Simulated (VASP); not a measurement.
# In3Ge (Fm-3m) in VASP: single point with PBEsol

Aim: the single point of In3Ge with PBEsol.

All numbers are computed with VASP 6.6.1; they aren't measurements. Logs are shortened: lines on timing, memory, paths and dates and some standing lists are left out, and cuts for length are marked.

### 1 The cell of the first run

The structure is cubic, space group Fm-3m (No. 225). Conventional cell: a = 7.418 Å, b = 7.418 Å, c = 7.418 Å, α = 90.00°, β = 90.00°, γ = 90.00°. In (site symmetry -43m) has 10 In at 3.21 to 3.71 Å and 4 Ge at 3.21 Å within 4.2 Å. In (site symmetry m-3m) has 8 In at 3.21 Å and 6 Ge at 3.71 Å within 4.2 Å. Within 4.2 Å of Ge (site symmetry m-3m) lie 14 In at 3.21 to 3.71 Å.

### 2 Single point, PBEsol

File INCAR:

```
SYSTEM = In3Ge
  PREC = Accurate
  ENCUT = 520
  EDIFF = 1E-6
  ISMEAR = -1
  SIGMA = 0.15
  LREAL = .FALSE.
  LASPH = .TRUE.
  NELM = 60
  ALGO = Normal
  ISIF = 2
  LWAVE = .FALSE.
  LCHARG = .FALSE.
  GGA = PS
  NBANDS = 34
```

File KPOINTS:

```
regular mesh
0
G
  6 6 6
  0 0 0
```

File POSCAR:

```
In3Ge
1.0
    0.0000000000      3.7090680000      3.7090680000
    3.7090680000      0.0000000000      3.7090680000
    3.7090680000      3.7090680000      0.0000000000
In Ge
3 1
Direct
    0.2500000000      0.2500000000      0.2500000000
    0.7500000000      0.7500000000      0.7500000000
    0.5000000000      0.5000000000      0.5000000000
    0.0000000000      0.0000000000      0.0000000000
```

Potentials or basis: VASP PAW PBE potentials, release 64 (In_d, Ge_d).

Launch:

```sh
$ cat potpaw_PBE.64/In_d/POTCAR potpaw_PBE.64/Ge_d/POTCAR > POTCAR
$ mpirun -np 1 vasp_std > vasp.out
```

OUTCAR:

```text
SYSTEM = In3Ge
   PREC = Accurate
   ENCUT = 520
   EDIFF = 1E-6
   ISMEAR = -1
   LREAL = .FALSE.
   LASPH = .TRUE.
   NELM = 60
   ISIF = 2
   GGA = PS

 ion  position               nearest neighbor table
   1  0.250  0.250  0.250-   4 3.21   4 3.21   4 3.21   3 3.21   3 3.21   3 3.21   4 3.21   3 3.21
                             2 3.71   2 3.71   2 3.71   2 3.71   2 3.71   2 3.71
   2  0.750  0.750  0.750-   3 3.21   3 3.21   3 3.21   4 3.21   4 3.21   4 3.21   4 3.21   3 3.21
                             1 3.71   1 3.71   1 3.71   1 3.71   1 3.71   1 3.71
   3  0.500  0.500  0.500-   1 3.21   1 3.21   1 3.21   2 3.21   2 3.21   2 3.21   2 3.21   1 3.21

   4  0.000  0.000  0.000-   2 3.21   2 3.21   2 3.21   1 3.21   1 3.21   1 3.21   2 3.21   1 3.21

  LATTYP: Found a face centered cubic cell.
 ALAT       =     7.4181360000

  Lattice vectors:

 A1 = (   0.0000000000,   3.7090680000,   3.7090680000)
 A2 = (   3.7090680000,   0.0000000000,   3.7090680000)
 A3 = (   3.7090680000,   3.7090680000,   0.0000000000)

Analysis of symmetry for initial positions (statically):
=====================================================================
 Subroutine PRICEL returns:
 Original cell was already a primitive cell.

 Routine SETGRP: Setting up the symmetry group for a
 face centered cubic supercell.

 Subroutine GETGRP returns: Found 48 space group operations
 (whereof 48 operations were pure point group operations)
 out of a pool of 48 trial point group operations.

The static configuration has the point symmetry O_h .

Analysis of symmetry for dynamics (positions and initial velocities):
=====================================================================
 Subroutine PRICEL returns:
 Original cell was already a primitive cell.

 Routine SETGRP: Setting up the symmetry group for a
 face centered cubic supercell.

 Subroutine GETGRP returns: Found 48 space group operations
 (whereof 48 operations were pure point group operations)
 out of a pool of 48 trial point group operations.

The dynamic configuration has the point symmetry O_h .

 Subroutine INISYM returns: Found 48 space group operations
 (whereof 48 operations are pure point group operations),
 and found     1 'primitive' translations

----------------------------------------------------------------------------------------

                                     Primitive cell

  volume of cell :     102.0527

  direct lattice vectors                    reciprocal lattice vectors
     0.000000000  3.709068000  3.709068000    -0.134804754  0.134804754  0.134804754
     3.709068000  0.000000000  3.709068000     0.134804754 -0.134804754  0.134804754
     3.709068000  3.709068000  0.000000000     0.134804754  0.134804754 -0.134804754

  length of vectors
     5.245414269  5.245414269  5.245414269     0.233488683  0.233488683  0.233488683

  position of ions in fractional coordinates (direct lattice)
     0.250000000  0.250000000  0.250000000
     0.750000000  0.750000000  0.750000000
     0.500000000  0.500000000  0.500000000
     0.000000000  0.000000000  0.000000000

  ion indices of the primitive-cell ions
   primitive index   ion index
                 1           1
                 2           2
                 3           3
                 4           4

----------------------------------------------------------------------------------------

 KPOINTS: regular mesh

Automatic generation of k-mesh.
 Grid dimensions read from file:
 generate k-points for:    6    6    6

 Generating k-lattice:

  Cartesian coordinates                     Fractional coordinates (reciprocal lattice)
    -0.022467459  0.022467459  0.022467459     0.166666667  0.000000000  0.000000000
     0.022467459 -0.022467459  0.022467459     0.000000000  0.166666667  0.000000000
     0.022467459  0.022467459 -0.022467459     0.000000000  0.000000000  0.166666667

  Length of vectors
     0.038914781  0.038914781  0.038914781

  Shift w.r.t. Gamma in fractional coordinates (k-lattice)
     0.000000000  0.000000000  0.000000000

 Subroutine IBZKPT returns following result:
 ===========================================

 Found     16 irreducible k-points:

 Following reciprocal coordinates:
            Coordinates               Weight
  0.000000  0.000000  0.000000      1.000000
  0.166667  0.000000  0.000000      8.000000
  0.333333  0.000000  0.000000      8.000000
  0.500000  0.000000  0.000000      4.000000
  0.166667  0.166667  0.000000      6.000000
  0.333333  0.166667  0.000000     24.000000
[... 8 lines left out ...]
 -0.333333  0.333333  0.166667     24.000000
 -0.333333  0.500000  0.166667     12.000000
   k-points           NKPTS =     16   k-points in BZ     NKDIM =     16   number of bands    NBANDS=     34
   number of dos      NEDOS =    301   number of ions     NIONS =      4
   total plane-waves  NPLWV =  64000
   dimension x,y,z NGX =    40 NGY =   40 NGZ =   40
   dimension x,y,z NGXF=    80 NGYF=   80 NGZF=   80
   ions per type =               3   1
   NGX,Y,Z   is equivalent  to a cutoff of  12.68, 12.68, 12.68 a.u.
   NGXF,Y,Z  is equivalent  to a cutoff of  25.35, 25.35, 25.35 a.u.
 SYSTEM =  In3Ge
   PREC   = accura    normal or accurate (medium, high low for compatibility)
   ISTART =      0    job   : 0-new  1-cont  2-samecut
   ICHARG =      2    charge: 1-file 2-atom 10-const
   ISPIN  =      1    spin polarized calculation?
   LNONCOLLINEAR =      F non collinear calculations
   LSORBIT =      F    spin-orbit coupling
   LASPH  =      T    aspherical Exc in radial PAW
   ENCUT  =  520.0 eV  38.22 Ry    6.18 a.u.   9.75  9.75  9.75*2*pi/ulx,y,z
   NELM   =     60;   NELMIN=  2; NELMDL= -5     # of ELM steps
   EDIFF  = 0.1E-05   stopping-criterion for ELM
   LREAL  =      F    real-space projection
   EDIFFG = 0.1E-04   stopping-criterion for IOM
   NSW    =      0    number of steps for IOM
   IBRION =     -1    ionic relax: 0-MD 1-quasi-New 2-CG
   NFREE  =      0    steps in history (QN), initial steepest desc. (CG)
   ISIF   =      2    stress and relaxation
   ISYM   =      2    0-nonsym 1-usesym 2-fastsym
   POTIM  = 0.5000    time-step for ionic-motion
   TEBEG  =    0.0;   TEEND  =   0.0 temperature during run
   PSTRESS=    0.0 pullay stress
   NELECT =      53.0000    total number of electrons
   NUPDOWN=      -1.0000    fix difference up-down
   EMIN   =  10.00;   EMAX   =-10.00  energy-range for DOS
   EFERMI =   0.00;   METHOD = LEGACY
   ISMEAR =    -1;   SIGMA  =   0.15  broadening in eV -4-tet -1-fermi 0-gaus
   EFERMI_NEDOS =   21; number of points for ismear=-14 and -15
   IALGO  =     38    algorithm
   IMIX   =      4    mixing-type and parameters
     AMIX     =   0.40;   BMIX     =  1.00
     AMIX_MAG =   1.60;   BMIX_MAG =  1.00
  volume/ion in A,a.u.               =      25.51       172.17
  Fermi-wavevector in a.u.,A,eV,Ry     =   1.315907  2.486704 23.560015  1.731612
  Thomas-Fermi vector in A             =   2.446057
   LORBIT       =      0    0 simple, 1 ext, 2 COOP (PROOUT), +10 PAW based schemes
   GGA     = PS    functional components
   LHFCALC =     F    Hartree Fock is set to
   AEXX    =    0.0000 exact exchange contribution
   IVDW    =     0    specifies the selected vdW correction
   LEPSILON=     F    determine dielectric tensor
   LRPA    =     F    only Hartree local field effects (RPA)
 non-spin polarized calculation
  energy-cutoff  :      520.00
  volume of cell :      102.05
 maximum number of plane-waves:      2778
   NGX = 19   NGY = 19   NGZ = 19

 number of electron      53.0000024 magnetization

 Free energy of the ion-electron system (eV)
  ---------------------------------------------------
  ext. energy  EPLUGINS =         0.00000000
  ---------------------------------------------------
  free energy    TOTEN  =       -13.50693614 eV

  energy without entropy =      -13.38160255  energy(sigma->0) =      -13.44426935

 E-fermi :   6.8236     XC(G=0): -10.3964

 val. band max:        6.7848008013   @ k =   0.1667   0.1667   0.0000
 cond. band min:       6.9102327279   @ k =  -0.3333   0.1667   0.0000
 fundamental gap:      0.1254319267
 Fermi energy:         6.8235917711

 k-point     1 :       0.0000    0.0000    0.0000
  band No.  band energies     occupation
      1     -17.8844      2.00000
      2     -17.8844      2.00000
      3     -17.8844      2.00000
      4     -17.8806      2.00000
      5     -17.8806      2.00000
      6      -7.9303      2.00000
[... 26 lines left out ...]
     33       7.7696      0.00364
     34      11.7843      0.00000

 k-point     2 :       0.1667    0.0000    0.0000
  band No.  band energies     occupation
      1     -17.8844      2.00000
      2     -17.8844      2.00000
      3     -17.8844      2.00000
      4     -17.8805      2.00000
      5     -17.8805      2.00000
      6      -7.9211      2.00000
[... 26 lines left out ...]
     33       9.9072      0.00000
     34      12.6950      0.00000

 k-point     3 :       0.3333    0.0000    0.0000
  band No.  band energies     occupation
      1     -17.8844      2.00000
      2     -17.8843      2.00000
      3     -17.8843      2.00000
      4     -17.8805      2.00000
      5     -17.8805      2.00000
      6      -7.9449      2.00000
[... 26 lines left out ...]
     33      12.2664      0.00000
     34      12.9818      0.00000

 k-point     4 :       0.5000    0.0000    0.0000
  band No.  band energies     occupation
      1     -17.8844      2.00000
      2     -17.8843      2.00000
      3     -17.8843      2.00000
      4     -17.8805      2.00000
      5     -17.8805      2.00000
      6      -7.9554      2.00000
[... 26 lines left out ...]
     33      11.6532      0.00000
     34      11.6532      0.00000

 k-point     5 :       0.1667    0.1667    0.0000
  band No.  band energies     occupation
      1     -17.8844      2.00000
      2     -17.8843      2.00000
      3     -17.8843      2.00000
      4     -17.8806      2.00000
      5     -17.8805      2.00000
      6      -7.9337      2.00000
[... 325 lines left out ...]
 k-point    14 :       0.5000    0.3333    0.1667
  band No.  band energies     occupation
      1     -17.8844      2.00000
      2     -17.8843      2.00000
      3     -17.8842      2.00000
      4     -17.8806      2.00000
      5     -17.8804      2.00000
      6      -7.9591      2.00000
[... 26 lines left out ...]
     33      12.6685      0.00000
     34      12.7401      0.00000

 k-point    15 :      -0.3333    0.3333    0.1667
  band No.  band energies     occupation
      1     -17.8844      2.00000
      2     -17.8843      2.00000
      3     -17.8842      2.00000
      4     -17.8805      2.00000
      5     -17.8804      2.00000
      6      -7.9576      2.00000
[... 26 lines left out ...]
     33      12.6481      0.00000
     34      13.2231      0.00000

 k-point    16 :      -0.3333    0.5000    0.1667
  band No.  band energies     occupation
      1     -17.8845      2.00000
      2     -17.8842      2.00000
      3     -17.8841      2.00000
      4     -17.8806      2.00000
      5     -17.8804      2.00000
      6      -7.9596      2.00000
[... 26 lines left out ...]
     33      12.3953      0.00000
     34      12.9836      0.00000

------------------------ aborting loop because EDIFF is reached ----------------------------------------

  FORCE on cell =-STRESS in cart. coord.  units (eV):
  Direction    XX          YY          ZZ          XY          YZ          ZX
  --------------------------------------------------------------------------------------
  -------------------------------------------------------------------------------------
  Total       -2.0338975     -2.0338975     -2.0338975      0.0000000      0.0000000      0.0000000
  in kB      -31.9312017    -31.9312017    -31.9312017      0.0000000      0.0000000      0.0000000
  external PRESSURE =     -31.9312017 kB  Pullay stress =       0.0000000 kB

 VOLUME and BASIS-vectors are now :
 -----------------------------------------------------------------------------
  energy-cutoff  :      520.00
  volume of cell :      102.05
      direct lattice vectors                 reciprocal lattice vectors
     0.000000000  3.709068000  3.709068000    -0.134804754  0.134804754  0.134804754
     3.709068000  0.000000000  3.709068000     0.134804754 -0.134804754  0.134804754
     3.709068000  3.709068000  0.000000000     0.134804754  0.134804754 -0.134804754

 POSITION                                       TOTAL-FORCE (eV/Angst)
 -----------------------------------------------------------------------------------
      1.85453      1.85453      1.85453        -0.000000     -0.000000     -0.000000
      5.56360      5.56360      5.56360         0.000000      0.000000      0.000000
      3.70907      3.70907      3.70907        -0.000000      0.000000     -0.000000
      0.00000      0.00000      0.00000        -0.000000      0.000000     -0.000000
 -----------------------------------------------------------------------------------
    total drift:                               -0.000000      0.000000      0.000000

  FREE ENERGIE OF THE ION-ELECTRON SYSTEM (eV)
  ---------------------------------------------------
  free  energy   TOTEN  =       -13.5069361380 eV

  energy  without entropy=      -13.3816025548  energy(sigma->0) =      -13.44426935
```

Wall time 36 s (1 thread of Intel Xeon Platinum 8559C (Emerald Rapids), shared host); peak memory 0.26 GiB.

What came out:

```yaml
Free_energy: -13.5069 eV
Pressure: -3.2 GPa
```

Caveat: the PAW data sets were made with another functional, which shifts forces and pressure a little; spin-orbit coupling is left out, which moves the levels of the heavy elements.
